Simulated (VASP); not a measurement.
# K3TaF8 (P6_3mc) in VASP: electric field gradients with r2SCAN

Aim: the electric field gradients of K3TaF8 with r2SCAN.

Program: VASP 6.6.1. These are calculated values, not measurements. Logs are shortened: lines on timing, memory, paths and dates and some standing lists are left out, and cuts for length are marked.

**1. The cell of the first run**

The structure is hexagonal, space group P6_3mc (No. 186). Conventional cell: a = 8.212 Å, b = 8.212 Å, c = 6.220 Å, α = 90.00°, β = 90.00°, γ = 120.00°. K (site symmetry m) has 10 F at 2.62 to 3.24 Å within 3.5 Å. Within 2.6 Å of Ta (site symmetry 3m) lie 7 F at 1.96 to 1.98 Å. F (site symmetry 3m) has 6 K at 2.66 to 2.72 Å and 8 F at 3.07 to 3.45 Å within 3.5 Å. F (site symmetry m) has 1 Ta at 1.98 Å and 4 F at 2.48 to 2.59 Å within 2.6 Å. Within 2.6 Å of F (site symmetry 3m) lie 1 Ta at 1.97 Å and 3 F at 2.40 Å. Within 2.6 Å of F (site symmetry m) lie 1 Ta at 1.96 Å and 3 F at 2.40 to 2.48 Å.

**2. Electric field gradients, r2SCAN**

Contents of POSCAR:

```
K3TaF8
1.0
    8.2116575463      0.0000000000      0.0000000000
   -4.1058287732      7.1115040423      0.0000000000
    0.0000000000      0.0000000000      6.2195232300
K Ta F
6 2 16
Direct
    0.3085857400      0.1542928700      0.7452171100
    0.6914142600      0.8457071300      0.2452171100
    0.8457071300      0.1542928700      0.7452171100
    0.8457071300      0.6914142600      0.7452171100
    0.1542928700      0.3085857400      0.2452171100
    0.1542928700      0.8457071300      0.2452171100
    0.6666666667      0.3333333333      0.2395876200
    0.3333333333      0.6666666667      0.7395876200
    0.0000000000      0.0000000000      0.5040439100
    0.0000000000      0.0000000000      0.0040439100
    0.5614491450      0.1228982900      0.0317783600
    0.4385508550      0.8771017100      0.5317783600
    0.8771017100      0.4385508550      0.0317783600
    0.5614491450      0.4385508550      0.0317783600
    0.4385508550      0.5614491450      0.5317783600
    0.1228982900      0.5614491450      0.5317783600
    0.6666666667      0.3333333333      0.5563629700
    0.3333333333      0.6666666667      0.0563629700
    0.7997860100      0.5995720200      0.3180625900
    0.2002139900      0.4004279800      0.8180625900
    0.4004279800      0.2002139900      0.3180625900
    0.7997860100      0.2002139900      0.3180625900
    0.2002139900      0.7997860100      0.8180625900
    0.5995720200      0.7997860100      0.8180625900
```

Contents of INCAR.step1:

```
  PREC = Accurate
  ENCUT = 520
  ISMEAR = -1
  SIGMA = 0.02
  LREAL = Auto
  LASPH = T
  NELM = 100
  NBANDS = 112
  GGA = PE
  ALGO = Normal
  EDIFF = 1E-4
  LWAVE = T
  LCHARG = F
```

Contents of INCAR.step2:

```
  PREC = Accurate
  ENCUT = 520
  EDIFF = 1E-8
  ISMEAR = -1
  SIGMA = 0.02
  LREAL = Auto
  LASPH = T
  NELM = 100
  ALGO = Normal
  ISIF = 2
  LWAVE = F
  LCHARG = F
  METAGGA = R2SCAN
  LMIXTAU = T
  LEFG = T
  NBANDS = 112
  ISTART = 1
```

Contents of KPOINTS:

```
regular mesh
0
Gamma
  3 3 4
```

Potentials or basis: VASP PAW PBE potentials, release 64 (K_sv, Ta_pv, F).

On the command line:

```bash
> cat potpaw_PBE.64/K_sv/POTCAR potpaw_PBE.64/Ta_pv/POTCAR potpaw_PBE.64/F/POTCAR > POTCAR
> cp INCAR.step1 INCAR
> mpirun -np 1 vasp_std > vasp.out
> cp INCAR.step2 INCAR
> mpirun -np 1 vasp_std > vasp.out
```

OUTCAR:

```text
PREC = Accurate
   ENCUT = 520
   EDIFF = 1E-8
   ISMEAR = -1
   LREAL = Auto
   LASPH = T
   NELM = 100
   ISIF = 2
   METAGGA = R2SCAN
   ISTART = 1

 ion  position               nearest neighbor table
   1  0.309  0.154  0.745-  23 2.62  20 2.62   9 2.66  10 2.72  21 2.74  17 2.80  14 2.84  11 2.84
                             4 3.80   3 3.80   6 3.81   6 3.81   5 3.81   5 3.81
   2  0.691  0.846  0.245-  22 2.62  19 2.62  10 2.66   9 2.72  24 2.74  18 2.80  15 2.84  12 2.84
                             5 3.80   6 3.80   3 3.81   3 3.81   4 3.81   4 3.81
   3  0.846  0.154  0.745-  20 2.62  24 2.62   9 2.66  10 2.72  22 2.74  17 2.80  11 2.84  13 2.84
                             1 3.80   4 3.80   5 3.81   5 3.81   2 3.81   2 3.81
   4  0.846  0.691  0.745-  23 2.62  24 2.62   9 2.66  10 2.72  19 2.74  17 2.80  14 2.84  13 2.84
                             1 3.80   3 3.80   6 3.81   6 3.81   2 3.81   2 3.81
   5  0.154  0.309  0.245-  22 2.62  21 2.62  10 2.66   9 2.72  20 2.74  18 2.80  15 2.84  16 2.84
                             2 3.80   6 3.80   3 3.81   3 3.81   1 3.81   1 3.81
   6  0.154  0.846  0.245-  19 2.62  21 2.62  10 2.66   9 2.72  23 2.74  18 2.80  12 2.84  16 2.84
                             2 3.80   5 3.80   4 3.81   4 3.81   1 3.81   1 3.81
   7  0.667  0.333  0.240-  22 1.96  21 1.96  19 1.96  17 1.97  13 1.98  11 1.98  14 1.98
   8  0.333  0.667  0.740-  23 1.96  24 1.96  20 1.96  18 1.97  16 1.98  12 1.98  15 1.98
   9  0.000  0.000  0.504-   1 2.66   4 2.66   3 2.66   2 2.72   5 2.72   6 2.72
  10  0.000  0.000  0.004-   2 2.66   5 2.66   6 2.66   1 2.72   4 2.72   3 2.72
  11  0.561  0.123  0.032-   7 1.98   3 2.84   1 2.84
  12  0.439  0.877  0.532-   8 1.98   6 2.84   2 2.84
  13  0.877  0.439  0.032-   7 1.98   3 2.84   4 2.84
  14  0.561  0.439  0.032-   7 1.98   4 2.84   1 2.84
  15  0.439  0.561  0.532-   8 1.98   5 2.84   2 2.84
  16  0.123  0.561  0.532-   8 1.98   6 2.84   5 2.84
  17  0.667  0.333  0.556-   7 1.97   3 2.80   1 2.80   4 2.80
  18  0.333  0.667  0.056-   8 1.97   6 2.80   2 2.80   5 2.80
  19  0.800  0.600  0.318-   7 1.96   6 2.62   2 2.62   4 2.74
  20  0.200  0.400  0.818-   8 1.96   3 2.62   1 2.62   5 2.74
  21  0.400  0.200  0.318-   7 1.96   6 2.62   5 2.62   1 2.74
  22  0.800  0.200  0.318-   7 1.96   5 2.62   2 2.62   3 2.74
  23  0.200  0.800  0.818-   8 1.96   4 2.62   1 2.62   6 2.74
  24  0.600  0.800  0.818-   8 1.96   3 2.62   4 2.62   2 2.74

  LATTYP: Found a hexagonal cell.
 ALAT       =     8.2116575463
 C/A-ratio  =     0.7574016811

  Lattice vectors:

 A1 = (   8.2116575463,   0.0000000000,   0.0000000000)
 A2 = (  -4.1058287732,   7.1115040423,   0.0000000000)
 A3 = (   0.0000000000,   0.0000000000,   6.2195232300)

Analysis of symmetry for initial positions (statically):
=====================================================================
 Subroutine PRICEL returns:
 Original cell was already a primitive cell.

 Routine SETGRP: Setting up the symmetry group for a
 hexagonal supercell.

 Subroutine GETGRP returns: Found 12 space group operations
 (whereof  6 operations were pure point group operations)
 out of a pool of 24 trial point group operations.

The static configuration has the point symmetry C_3v.
 The point group associated with its full space group is C_6v.

Analysis of symmetry for dynamics (positions and initial velocities):
=====================================================================
 Subroutine PRICEL returns:
 Original cell was already a primitive cell.

 Routine SETGRP: Setting up the symmetry group for a
 hexagonal supercell.

 Subroutine GETGRP returns: Found 12 space group operations
 (whereof  6 operations were pure point group operations)
 out of a pool of 24 trial point group operations.

The dynamic configuration has the point symmetry C_3v.
 The point group associated with its full space group is C_6v.

 Subroutine INISYM returns: Found 12 space group operations
 (whereof  6 operations are pure point group operations),
 and found     1 'primitive' translations

----------------------------------------------------------------------------------------

                                     Primitive cell

  volume of cell :     363.2030

[... 127 lines left out ...]
   NELECT =     188.0000    total number of electrons
   NUPDOWN=      -1.0000    fix difference up-down
   EMIN   =  10.00;   EMAX   =-10.00  energy-range for DOS
   EFERMI =   0.00;   METHOD = LEGACY
   ISMEAR =    -1;   SIGMA  =   0.02  broadening in eV -4-tet -1-fermi 0-gaus
   EFERMI_NEDOS =   21; number of points for ismear=-14 and -15
   IALGO  =     38    algorithm
   IMIX   =      4    mixing-type and parameters
     AMIX     =   0.40;   BMIX     =  1.00
     AMIX_MAG =   1.60;   BMIX_MAG =  1.00
  volume/ion in A,a.u.               =      15.13       102.13
  Fermi-wavevector in a.u.,A,eV,Ry     =   1.314451  2.483952 23.507885  1.727781
  Thomas-Fermi vector in A             =   2.444703
   LORBIT       =      0    0 simple, 1 ext, 2 COOP (PROOUT), +10 PAW based schemes
   METAGGA = R2SCAN    functional components
   LHFCALC =     F    Hartree Fock is set to
   AEXX    =    0.0000 exact exchange contribution
   IVDW    =     0    specifies the selected vdW correction
   LEPSILON=     F    determine dielectric tensor
   LRPA    =     F    only Hartree local field effects (RPA)
 non-spin polarized calculation
  energy-cutoff  :      520.00
  volume of cell :      363.20
 maximum number of plane-waves:      9815
 NGX is ok and might be reduce to    64
   NGX = 31   NGY = 31   NGZ = 23

 number of electron     188.0000000 magnetization

 Free energy of the ion-electron system (eV)
  ---------------------------------------------------
  ext. energy  EPLUGINS =         0.00000000
  ---------------------------------------------------
  free energy    TOTEN  =      -263.75506821 eV

  energy without entropy =     -263.75506821  energy(sigma->0) =     -263.75506821

 E-fermi :  -0.7343     XC(G=0):  -9.6905

 val. band max:       -1.2926761025   @ k =   0.0000   0.0000   0.0000
 cond. band min:       2.9248496098   @ k =   0.0000   0.0000   0.2500
 fundamental gap:      4.2175257122
 Fermi energy:        -0.7342826266

 k-point     1 :       0.0000    0.0000    0.0000
  band No.  band energies     occupation
      1     -37.9442      2.00000
      2     -37.9442      2.00000
      3     -37.9437      2.00000
      4     -37.9437      2.00000
      5     -37.8612      2.00000
      6     -37.8606      2.00000
[... 970 lines left out ...]
    105       7.6677      0.00000
    106       7.6677      0.00000
 [bands above 106 left out]

------------------------ aborting loop because EDIFF is reached ----------------------------------------

  FORCE on cell =-STRESS in cart. coord.  units (eV):
  Direction    XX          YY          ZZ          XY          YZ          ZX
  --------------------------------------------------------------------------------------
  -------------------------------------------------------------------------------------
  Total        0.2780287      0.2780287      0.2095496     -0.0000000     -0.0000000      0.0000000
  in kB        1.2264528      1.2264528      0.9243745     -0.0000000     -0.0000000      0.0000000
  external PRESSURE =       1.1257600 kB  Pullay stress =       0.0000000 kB

 VOLUME and BASIS-vectors are now :
 -----------------------------------------------------------------------------
  energy-cutoff  :      520.00
  volume of cell :      363.20
      direct lattice vectors                 reciprocal lattice vectors
     8.211657546  0.000000000  0.000000000     0.121778093  0.070308615  0.000000000
    -4.105828773  7.111504042  0.000000000     0.000000000  0.140617230  0.000000000
     0.000000000  0.000000000  6.219523230     0.000000000  0.000000000  0.160784028

 POSITION                                       TOTAL-FORCE (eV/Angst)
 -----------------------------------------------------------------------------------
      1.90050      1.09725      4.63490        -0.001766     -0.001020      0.003273
      2.20533      6.01425      1.52513         0.001766      0.001020      0.003273
      6.31116      1.09725      4.63490         0.001766     -0.001020      0.003273
      4.10583      4.91700      4.63490        -0.000000      0.002040      0.003273
     -0.00000      2.19451      1.52513         0.000000     -0.002040      0.003273
     -2.20533      6.01425      1.52513        -0.001766      0.001020      0.003273
[... 16 lines left out ...]
     -1.63970      5.68768      5.08796        -0.001188      0.000686      0.001212
      1.63970      5.68768      5.08796         0.001188      0.000686      0.001212
 -----------------------------------------------------------------------------------
    total drift:                                0.000002     -0.000001      0.027303

  FREE ENERGIE OF THE ION-ELECTRON SYSTEM (eV)
  ---------------------------------------------------
  free  energy   TOTEN  =      -263.7550682051 eV

  energy  without entropy=     -263.7550682051  energy(sigma->0) =     -263.75506821

 Electric field gradients (V/A^2)
---------------------------------------------------------------------
 ion       V_xx      V_yy      V_zz      V_xy      V_xz      V_yz
---------------------------------------------------------------------
   1      -9.650     1.478     8.173    -9.637     0.052     0.030
   2      -9.650     1.478     8.173    -9.637    -0.052    -0.030
   3      -9.650     1.478     8.172     9.637    -0.052     0.030
   4       7.042   -15.215     8.173    -0.000     0.000    -0.060
   5       7.042   -15.215     8.173    -0.000    -0.000     0.060
   6      -9.650     1.478     8.172     9.637     0.052    -0.030
[... 16 lines left out ...]
  23      44.907     4.265   -49.172   -35.197   -33.847    19.542
  24      44.907     4.266   -49.173    35.195    33.847    19.542
---------------------------------------------------------------------

 Electric field gradients after diagonalization (V/A^2)
 (convention: |V_zz| > |V_xx| > |V_yy|)
----------------------------------------------------------------------
 ion       V_xx      V_yy      V_zz     asymmetry (V_yy - V_xx)/ V_zz
----------------------------------------------------------------------
   1       8.173     7.042   -15.215       0.074
   2       8.173     7.042   -15.215       0.074
   3       8.173     7.042   -15.215       0.074
   4       8.173     7.042   -15.215       0.074
   5       8.173     7.042   -15.215       0.074
   6       8.173     7.042   -15.215       0.074
[... 16 lines left out ...]
  23     -61.250   -16.056    77.305       0.585
  24     -61.250   -16.054    77.304       0.585
----------------------------------------------------------------------

           NMR quadrupolar parameters

 Cq : quadrupolar parameter    Cq=e*Q*V_zz/h
 eta: asymmetry parameters     (V_yy - V_xx)/ V_zz
 Q  : nuclear electric quadrupole moment in mb (millibarn)
----------------------------------------------------------------------
 ion       Cq(MHz)       eta       Q (mb)
----------------------------------------------------------------------
   1      -0.037       0.074       1.000
   2      -0.037       0.074       1.000
   3      -0.037       0.074       1.000
   4      -0.037       0.074       1.000
   5      -0.037       0.074       1.000
   6      -0.037       0.074       1.000
[... 16 lines left out ...]
  23       0.187       0.585       1.000
  24       0.187       0.585       1.000
----------------------------------------------------------------------
```

Wall time 47 min (1 thread of Intel Xeon Platinum 8259CL at 2.50GHz (Skylake/Cascade Lake), shared host); peak memory 0.65 GiB.

What came out:

```yaml
Free_energy: -263.7551 eV
Pressure: 0.1 GPa
Largest_force: 0.014 eV/Å
Band_gap_on_the_k_mesh: 4.22 eV, indirect (the least direct gap lies 0.8 meV higher)
```

Forces in eV/Å, atoms in the order of the input:
```
K   -0.002 -0.001  0.003
K    0.002  0.001  0.003
K    0.002 -0.001  0.003
K    0.000  0.002  0.003
K    0.000 -0.002  0.003
K   -0.002  0.001  0.003
Ta   0.000  0.000 -0.014
Ta   0.000  0.000 -0.014
F    0.000  0.000 -0.011
F    0.000  0.000 -0.011
F    0.000 -0.007  0.000
F    0.000  0.007  0.000
F    0.006  0.004  0.000
F   -0.006  0.004  0.000
F    0.006 -0.004  0.000
F   -0.006 -0.004  0.000
F    0.000  0.000  0.011
F    0.000  0.000  0.011
F    0.000  0.001  0.001
F    0.000 -0.001  0.001
F   -0.001 -0.001  0.001
F    0.001 -0.001  0.001
F   -0.001  0.001  0.001
F    0.001  0.001  0.001
```

Electric field gradients, principal values (V/Å²):
```csv
atom,least,middle,greatest (by size)
1 K,7.042,8.173,-15.215
2 K,7.042,8.173,-15.215
3 K,7.042,8.173,-15.215
4 K,7.042,8.173,-15.215
5 K,7.042,8.173,-15.215
6 K,7.042,8.173,-15.215
7 Ta,47.288,47.288,-94.575
8 Ta,47.288,47.288,-94.575
9 F,7.105,7.112,-14.216
10 F,7.105,7.112,-14.216
11 F,-33.767,-44.989,78.755
12 F,-33.767,-44.989,78.755
13 F,-33.767,-44.989,78.755
14 F,-33.769,-44.983,78.752
15 F,-33.769,-44.983,78.752
16 F,-33.767,-44.989,78.755
17 F,-45.181,-45.185,90.365
18 F,-45.181,-45.185,90.365
19 F,-16.054,-61.250,77.304
20 F,-16.054,-61.250,77.304
21 F,-16.054,-61.250,77.304
22 F,-16.056,-61.250,77.305
23 F,-16.056,-61.250,77.305
24 F,-16.054,-61.250,77.304
```

Caveat: without QUAD_EFG the Cq values of the log hold for a quadrupole moment of 1 mb, not for the nuclei; the PAW data sets were made with another functional, which shifts forces and pressure a little; spin-orbit coupling is left out, which moves the levels of the heavy elements. r2SCAN opens gaps a little over a GGA but as a rule still falls short of measured ones.
